TB-mBJ makes the indirect gap of SnSe₂ about 0.3 eV too small and the direct gap at M 0.3 eV too large, both against the same photoemission map. PBE misses the indirect gap by 0.87 eV, yet the gap at M by only 0.11 eV. The two measured gaps lie 0.34 eV apart, the computed ones roughly 0.9 to 1.1 eV. An even closing or opening of gaps cannot do this, so the fault lies in the shape of the bands or in what is being compared.

The measured values come from "Indium-Doped Crystals of SnSe2" (2024, doi:10.1021/acs.jpcc.4c02926).

| quantity, as the paper describes it | measured | unit | conditions | method | source |
| --- | --- | --- | --- | --- | --- |
| gap: indirect optical gap from Tauc plot | ≈1.0 | eV | – | diffuse reflectance; undoped and lightly In-doped ground crystals, gap nearly independent of doping | this paper |
| gap: indirect gap, valence band maximum to conduction band minimum, from ARPES | 1.26 | eV | 10 K | ARPES; cleaved undoped crystal, small potassium dose to fill conduction band | this paper |
| critical point: minimal direct gap at M from ARPES | ≈1.6 | eV | 10 K | ARPES; cleaved undoped crystal | this paper |

The potassium in the second row is only part of the story: the paper puts the valence top at −1.26 eV on the potassium-dosed surface, but draws the arrows for both photoemission gaps on the map of the pristine one. The potassium moved both bands together and left the gap unchanged. In its running text the paper gives the indirect gap as about 1.2 eV.

The calculations, made with VASP 6.6.1, use a one-layer cell relaxed with PBE+D3(BJ), whose dispersion term supplies the attraction between layers. LDA and PBE are baselines, expected to give gaps that are too small. r2SCAN should recover part of the loss, and TB-mBJ is a potential built for gaps. Spin–orbit coupling should split the selenium p states at the valence top.

| quantity | level | computed | measured | computed − measured | CPU time in min (processor) |
| --- | --- | --- | --- | --- | --- |
| indirect gap (optical, Tauc); indirect gap (ARPES) (eV) | LDA at the PBE+D3(BJ) cell | 0.27 | ≈1.0; 1.26 | −0.73; −0.99 (−78.4 %) | 1.7 (Xeon 6975P) |
|  | PBE at the PBE+D3(BJ) cell | 0.39 |  | −0.61; −0.87 (−69.0 %) | 1.7 (Xeon 6975P) |
|  | PBE+SOC at the PBE+D3(BJ) cell | 0.40 |  | −0.60; −0.86 (−68.5 %) | 8.7 (Xeon 6975P) |
|  | r2SCAN at the PBE+D3(BJ) cell | 0.66 |  | −0.34; −0.60 (−47.4 %) | 7.4 (Xeon 6975P) |
|  | TB-mBJ at the PBE+D3(BJ) cell | 0.95 |  | −0.050; −0.31 (−24.6 %) | 3.6 (Xeon 6975P) |
|  | TB-mBJ+SOC at the PBE+D3(BJ) cell | 0.97 |  | −0.032; −0.29 (−23.2 %) | 15 (Xeon 6975P) |
| direct gap at M (eV) | LDA at the PBE+D3(BJ) cell | 1.41 | ≈1.6 | −0.19 | 1.7 (Xeon 6975P) |
|  | PBE at the PBE+D3(BJ) cell | 1.49 |  | −0.11 | 1.7 (Xeon 6975P) |
|  | PBE+SOC at the PBE+D3(BJ) cell | 1.50 |  | −0.10 | 8.7 (Xeon 6975P) |
|  | r2SCAN at the PBE+D3(BJ) cell | 1.74 |  | +0.14 | 7.4 (Xeon 6975P) |
|  | TB-mBJ at the PBE+D3(BJ) cell | 1.90 |  | +0.30 | 3.6 (Xeon 6975P) |
|  | TB-mBJ+SOC at the PBE+D3(BJ) cell | 1.90 |  | +0.30 | 15 (Xeon 6975P) |

On the same mesh, r2SCAN took about four times the CPU time of PBE, with 74 steps against 65.

The fullest level is TB-mBJ with spin–orbit coupling. Its second step sets `METAGGA = MBJ` after a PBE start, and `KPOINTS_OPT` adds further points to the mesh. The gap is read from the last printed line; the "fundamental gap" higher up covers the mesh alone and is 0.14 eV larger.

The input:

```
=== INCAR.step1 ===
SYSTEM = SnSe2
  ALGO = Normal
  EDIFF = 1E-5
  ENCUT = 520
  GGA = PE
  GGA_COMPAT = .FALSE.
  ISIF = 2
  ISMEAR = 0
  KPAR = 2
  LASPH = .TRUE.
  LCHARG = .FALSE.
  LORBIT = 11
  LREAL = .FALSE.
  LSORBIT = .TRUE.
  LWAVE = .TRUE.
  MAGMOM = 0 0 0 0 0 0 0 0 0
  NELM = 80
  PREC = Accurate
  SIGMA = 0.03
=== INCAR.step2 ===
SYSTEM = SnSe2
  ALGO = Normal
  EDIFF = 1E-6
  ENCUT = 520
  GGA_COMPAT = .FALSE.
  ISIF = 2
  ISMEAR = 0
  ISTART = 1
  KPAR = 2
  LASPH = .TRUE.
  LCHARG = .FALSE.
  LORBIT = 11
  LREAL = .FALSE.
  LSORBIT = .TRUE.
  LWAVE = .FALSE.
  MAGMOM = 0 0 0 0 0 0 0 0 0
  METAGGA = MBJ
  NELM = 80
  PREC = Accurate
  SIGMA = 0.03
=== KPOINTS ===
k-points
0
G
  6 6 4
  0 0 0
=== KPOINTS_OPT (laid for the last step alone) ===
explicit points
258
Reciprocal
 0.0000000000  0.0000000000  0.0000000000 1
 0.0263157895  0.0000000000  0.0000000000 1
 0.0526315789  0.0000000000  0.0000000000 1
 0.0789473684  0.0000000000  0.0000000000 1
 0.1052631579  0.0000000000  0.0000000000 1
 0.1315789474  0.0000000000  0.0000000000 1
[...]
=== POSCAR ===
SnSe2
1.0
    3.8408446087      0.0000000000     -0.0000000000
   -1.9204223043      3.3262690031      0.0000000000
   -0.0000000000     -0.0000000000      6.0073279042
  Sn              Se
     1     2
Direct
     1.0000000000000000    0.0000000000000000    0.0000000000000000
     0.3333333332999970    0.6666666667000030    0.2655066399961811
     0.6666666667000030    0.3333333332999970    0.7344933600038188
=== PAW datasets ===
Sn_d Se (PBE set)
[the cell comes from an earlier relaxation]
```

Command:

```
cp INCAR.step1 INCAR
mpirun -np 2 vasp_ncl > vasp.out
cp INCAR.step2 INCAR
mpirun -np 2 vasp_ncl > vasp.out
```

Printed output ([...] marks what is left out):

```
--- OUTCAR ---
 Subroutine INISYM returns: Found 12 space group operations
 Found     24 irreducible k-points:
[...]
 Fermi energy:         4.4743247079
[...]
 val. band max:        4.3237365735   @ k =   0.1667   0.0000   0.0000
 cond. band min:       5.4292783053   @ k =   0.5000  -0.0000   0.2500
 fundamental gap:      1.1055417318
[...]
 magnetization (x)
# of ion       s       p       d       tot
    1        0.000   0.000   0.000   0.000
    2        0.000   0.000   0.000   0.000
    3        0.000   0.000   0.000   0.000
tot          0.000   0.000   0.000   0.000
[...]
[levels in eV at the symmetry points, from vasprun.xml: the highest filled | the lowest empty]
  Γ     3.7554   3.7554   3.9187   3.9187   4.2994   4.2994  |   5.7214   5.7214   7.9079   7.9079
  A     3.5924   3.5924   3.9015   3.9015   4.1625   4.1625  |   7.1732   7.1732   7.8371   7.8371
  H     0.6946   0.6946   3.9067   3.9067   3.9990   3.9990  |   6.9295   6.9295   9.0442   9.0442
  K     1.1966   1.1966   2.5118   2.5118   2.5601   2.5601  |   5.6338   5.6338  10.9622  10.9625
  L     2.4871   2.4871   3.2482   3.2482   3.4937   3.4937  |   5.4460   5.4460   8.8759   8.8759
  M     1.8056   1.8056   2.8776   2.8776   3.9693   3.9693  |   5.8688   5.8688   8.4781   8.4781
  valence top 4.3816, conduction bottom 5.3498 over the mesh and all further points
```

It took 7.7 min of wall time (15 min of CPU time) on 2 MPI ranks of Intel Xeon 6975P-C (Granite Rapids), shared host; peak memory 0.49 GiB.

The PBE run, on a denser mesh, shows whether the odd spacing of the gaps is peculiar to TB-mBJ.

Input file:

```
=== INCAR ===
SYSTEM = SnSe2
  ALGO = Normal
  EDIFF = 1E-6
  ENCUT = 520
  GGA = PE
  ISIF = 2
  ISMEAR = 0
  KPAR = 2
  LASPH = .TRUE.
  LCHARG = .FALSE.
  LREAL = .FALSE.
  LWAVE = .FALSE.
  NELM = 80
  PREC = Accurate
  SIGMA = 0.03
=== KPOINTS ===
k-points
0
G
  9 9 5
  0 0 0
=== KPOINTS_OPT ===
explicit points
258
Reciprocal
 0.0000000000  0.0000000000  0.0000000000 1
 0.0263157895  0.0000000000  0.0000000000 1
 0.0526315789  0.0000000000  0.0000000000 1
 0.0789473684  0.0000000000  0.0000000000 1
 0.1052631579  0.0000000000  0.0000000000 1
 0.1315789474  0.0000000000  0.0000000000 1
[...]
=== POSCAR ===
SnSe2
1.0
    3.8408446087      0.0000000000     -0.0000000000
   -1.9204223043      3.3262690031      0.0000000000
   -0.0000000000     -0.0000000000      6.0073279042
  Sn              Se
     1     2
Direct
     1.0000000000000000    0.0000000000000000    0.0000000000000000
     0.3333333332999970    0.6666666667000030    0.2655066399961811
     0.6666666667000030    0.3333333332999970    0.7344933600038188
=== PAW datasets ===
Sn_d Se (PBE set)
[the cell comes from an earlier relaxation]
```

Launched with:

```
mpirun -np 2 vasp_std > vasp.out
```

What it prints ([...] marks what is left out):

```
--- OUTCAR ---
 Subroutine INISYM returns: Found 12 space group operations
 Found     50 irreducible k-points:
   k-points           NKPTS =     50   k-points in BZ     NKDIM =     50   number of bands    NBANDS=     17
[...]
 Fermi energy:         4.6069400045
[...]
 val. band max:        4.4084504824   @ k =   0.1111   0.0000   0.0000
 cond. band min:       4.8428522276   @ k =   0.0000   0.4444   0.4000
 fundamental gap:      0.4344017452
[...]
[levels in eV at the symmetry points, from vasprun.xml: the highest filled | the lowest empty]
  Γ     3.7043   3.8676   3.8676   4.3095  |   5.1165   7.3398   8.9038
  A     3.5360   3.5360   4.1318   4.1318  |   6.8126   7.1932   8.5169
  H     0.1035   0.5700   4.0174   4.0174  |   6.6194   8.5984   8.5984
  K     0.8482   1.1361   2.4558   2.4558  |   5.1759  10.6308  10.6311
  L     2.0496   2.3720   3.3182   3.4305  |   5.0304   8.3168   8.9446
  M     1.1844   1.7596   2.7405   4.0461  |   5.5337   7.9179   9.3072
  valence top 4.4525, conduction bottom 4.8429 over the mesh and all further points
```

The run used 52 s of wall time (1.7 min of CPU time) on 2 MPI ranks of Intel Xeon 6975P-C (Granite Rapids), shared host; peak memory 0.25 GiB.

It is not. In both outputs the valence top lies 0.41 eV above the valence level at M, close to the measured 0.34 eV. The excess is in the conduction band, whose bottom lies below the M level by 0.69 eV in PBE and 0.52 eV in TB-mBJ+SOC. That bottom sits well out along kz, towards L.

Projected onto the surface, this minimum falls at or near M. Photoemission resolves kz poorly, as the paper itself notes, so the electron pockets reported at M could belong to it. The Fermi level, pinned at the conduction bottom, is the natural zero of such a map. If the 1.6 eV was read from the valence level at M to that zero, its computed partner is the distance to the conduction bottom: roughly 0.8 eV in PBE and roughly 1.4 eV in TB-mBJ+SOC. PBE's near hit then disappears. TB-mBJ+SOC becomes low by roughly 0.2 eV here and by 0.29 eV for the indirect gap, one shortfall in place of two opposite errors. This reading is an inference, and it depends on kz: with the valence level at L, TB-mBJ+SOC would give roughly 1.9 eV, too large again.

The paper also places the smallest direct gap at M, whereas the calculations place it at Γ. Photoemission does not see the empty level at Γ, however; it only requires the direct gap there to be no smaller than the indirect one, 1.26 eV. LDA, PBE and PBE+SOC, with 0.63, 0.81 and 0.76 eV, break that limit and plainly fail. r2SCAN, at 1.21 eV, is too close to call, and TB-mBJ, at 1.47 eV without and 1.42 eV with spin–orbit coupling, is allowed.

The functional accounts for much of the miss in the indirect gap: on the same cell and mesh, going from PBE to TB-mBJ opens it by 0.56 eV. The cell is the next suspect. The measured 18R cell holds nine layers in 55.223 Å, or 6.136 Å per layer, while the relaxed repeat is 6.007 Å, 2.1 % shorter. Thermal expansion in the room-temperature measurement may explain a quarter of that (a recalled size, not computed here). In the plane the cell is 0.7 % too wide, so the volume, only 0.6 % below the reference, hides two opposite errors.

Layers pressed together should couple too strongly. In PBE the lowest empty level rises by 1.70 eV from Γ to A, so these states clearly feel the neighbouring layers, and the computed dielectric constant is nearly the same in all directions; no run at another spacing shows how much of either comes from the short repeat. Stronger coupling should lower the conduction bottom, and so should the stretched Sn–Se bonds. The sign is therefore right for every indirect gap in the table; a size of one or two tenths of an eV is a guess. TB-mBJ bands at the measured lattice constants, with the selenium height relaxed, would settle it. The real stacking may matter too, since it alters the very coupling that makes these states disperse.

Sampling is a smaller matter. At every level both band edges lie off the symmetry points, so the gaps, read at sampled points only, are upper bounds for each method. Spin–orbit coupling seems to raise the indirect gap by 0.01 to 0.02 eV although it lowers the smallest direct gap by 0.05 eV. The coarser mesh of those runs, which places the conduction bottom elsewhere, probably causes the rise. The computed valence top also lies towards K, where the paper finds it towards M, but in PBE the two directions differ by at most 0.04 eV.

That leaves the experiment. Against the reflectance gap of about 1.0 eV, TB-mBJ looks almost exact, with or without spin–orbit coupling. But the paper warns that a Tauc plot can run low, and if the spectrum was taken at room temperature, which the paper does not state, vibrations would typically have closed the gap by roughly 0.1 eV (a recalled size), an effect the static calculation leaves out. Tunnelling spectroscopy at about 77.5 K also gave close to 1 eV, so neither the Tauc analysis nor temperature easily explains the distance to photoemission. Photoemission could err the other way: if the photon energies of the maps, 70 and 100 eV, missed the valence top along kz, the gap would read too large, although the authors did vary the energy between 60 and 105 eV and saw dispersion along kz. The highest valence level falls by 0.14 eV from Γ to A in TB-mBJ+SOC, which gives the scale of such an error. The two measured gaps remain unreconciled, and a better cell that brought TB-mBJ closer to 1.26 eV would spoil its agreement with 1.0 eV.

1 further measured value of the paper is not compared: no like quantity was computed, the conditions lie outside the computed range, the units could not be converted, or the value follows from others.
